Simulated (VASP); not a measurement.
VASP inputs for SnF₄ (strained measured structure)

INCAR

```
LASPH = .TRUE.
NELM = 120
LREAL = .FALSE.
IBRION = -1
GGA = PE
NSW = 0
ISIF = 2
LWAVE = .FALSE.
EDIFF = 1E-7
NBANDS = 29
SIGMA = 0.02
ENCUT = 520
PREC = Accurate
LCHARG = .FALSE.
ISMEAR = -1
```

KPOINTS

```
KPOINTS created by Atomic Simulation Environment
0
Gamma
8 8 8
0 0 0
```

KPOINTS_OPT

```
special points
9
Reciprocal
0.0000000000 0.0000000000 0.0000000000 1
0.0000000000 0.0000000000 0.5000000000 1
0.2500000000 0.2500000000 0.2500000000 1
0.0000000000 0.5000000000 0.0000000000 1
0.5000000000 0.5000000000 -0.5000000000 1
0.3201216572 0.6798783428 -0.3201216572 1
-0.3201216572 0.3201216572 0.3201216572 1
-0.1402433144 0.1402433144 0.5000000000 1
0.5000000000 0.5000000000 -0.1402433144 1
```

POSCAR

```
Sn F
 1.0000000000000000
    -2.1351290903000000    2.1351290903000000    4.0315129232000002
     2.1351290903000000   -2.1351290903000000    4.0315129232000002
     2.1351290903000000    2.1351290903000000   -4.0315129232000002
 Sn  F
   1   4
Cartesian
  0.0000000000000000 -0.0000000000000000 -0.0000000000000000
 -0.0000000000000000  0.0000000000000000  1.8775226400624541
  0.0000000000000001 -0.0000000000000001  6.1855032063375459
  0.0000000000000000  2.1351290903000000  0.0000000000000000
  2.1351290903000000  0.0000000000000000  0.0000000000000000
```

VASP ran with the recommended PBE PAW datasets (42 valence electrons in the cell).

Problem. Predict the results.

Solution. gap between bands v and c 3.33 eV; least direct gap 3.54 eV; pressure -1.5 GPa; largest force 0.65 eV/Å.

Band v is the last that the valence electrons fill when counted band by band, and c is the next. Levels in eV from the top of v:

```csv
point,v−1,v,c,c+1
Γ,-0.21,-0.21,3.33,11.59
X,-0.14,0.00,7.11,8.45
P,-0.07,-0.07,7.12,8.67
N,-0.44,-0.18,5.56,8.96
M,-0.15,-0.15,4.29,10.44
S,-0.38,-0.05,5.29,9.59
S_0,-0.38,-0.05,5.29,9.59
R,-0.16,-0.03,6.19,9.41
```

The PBE single point behind this (5 atoms in its input) needed 3 min of wall time on one MPI rank of Intel Xeon Platinum 8488C. The command was `mpirun -np 1 vasp_std`. The host was shared, so the time is rough.
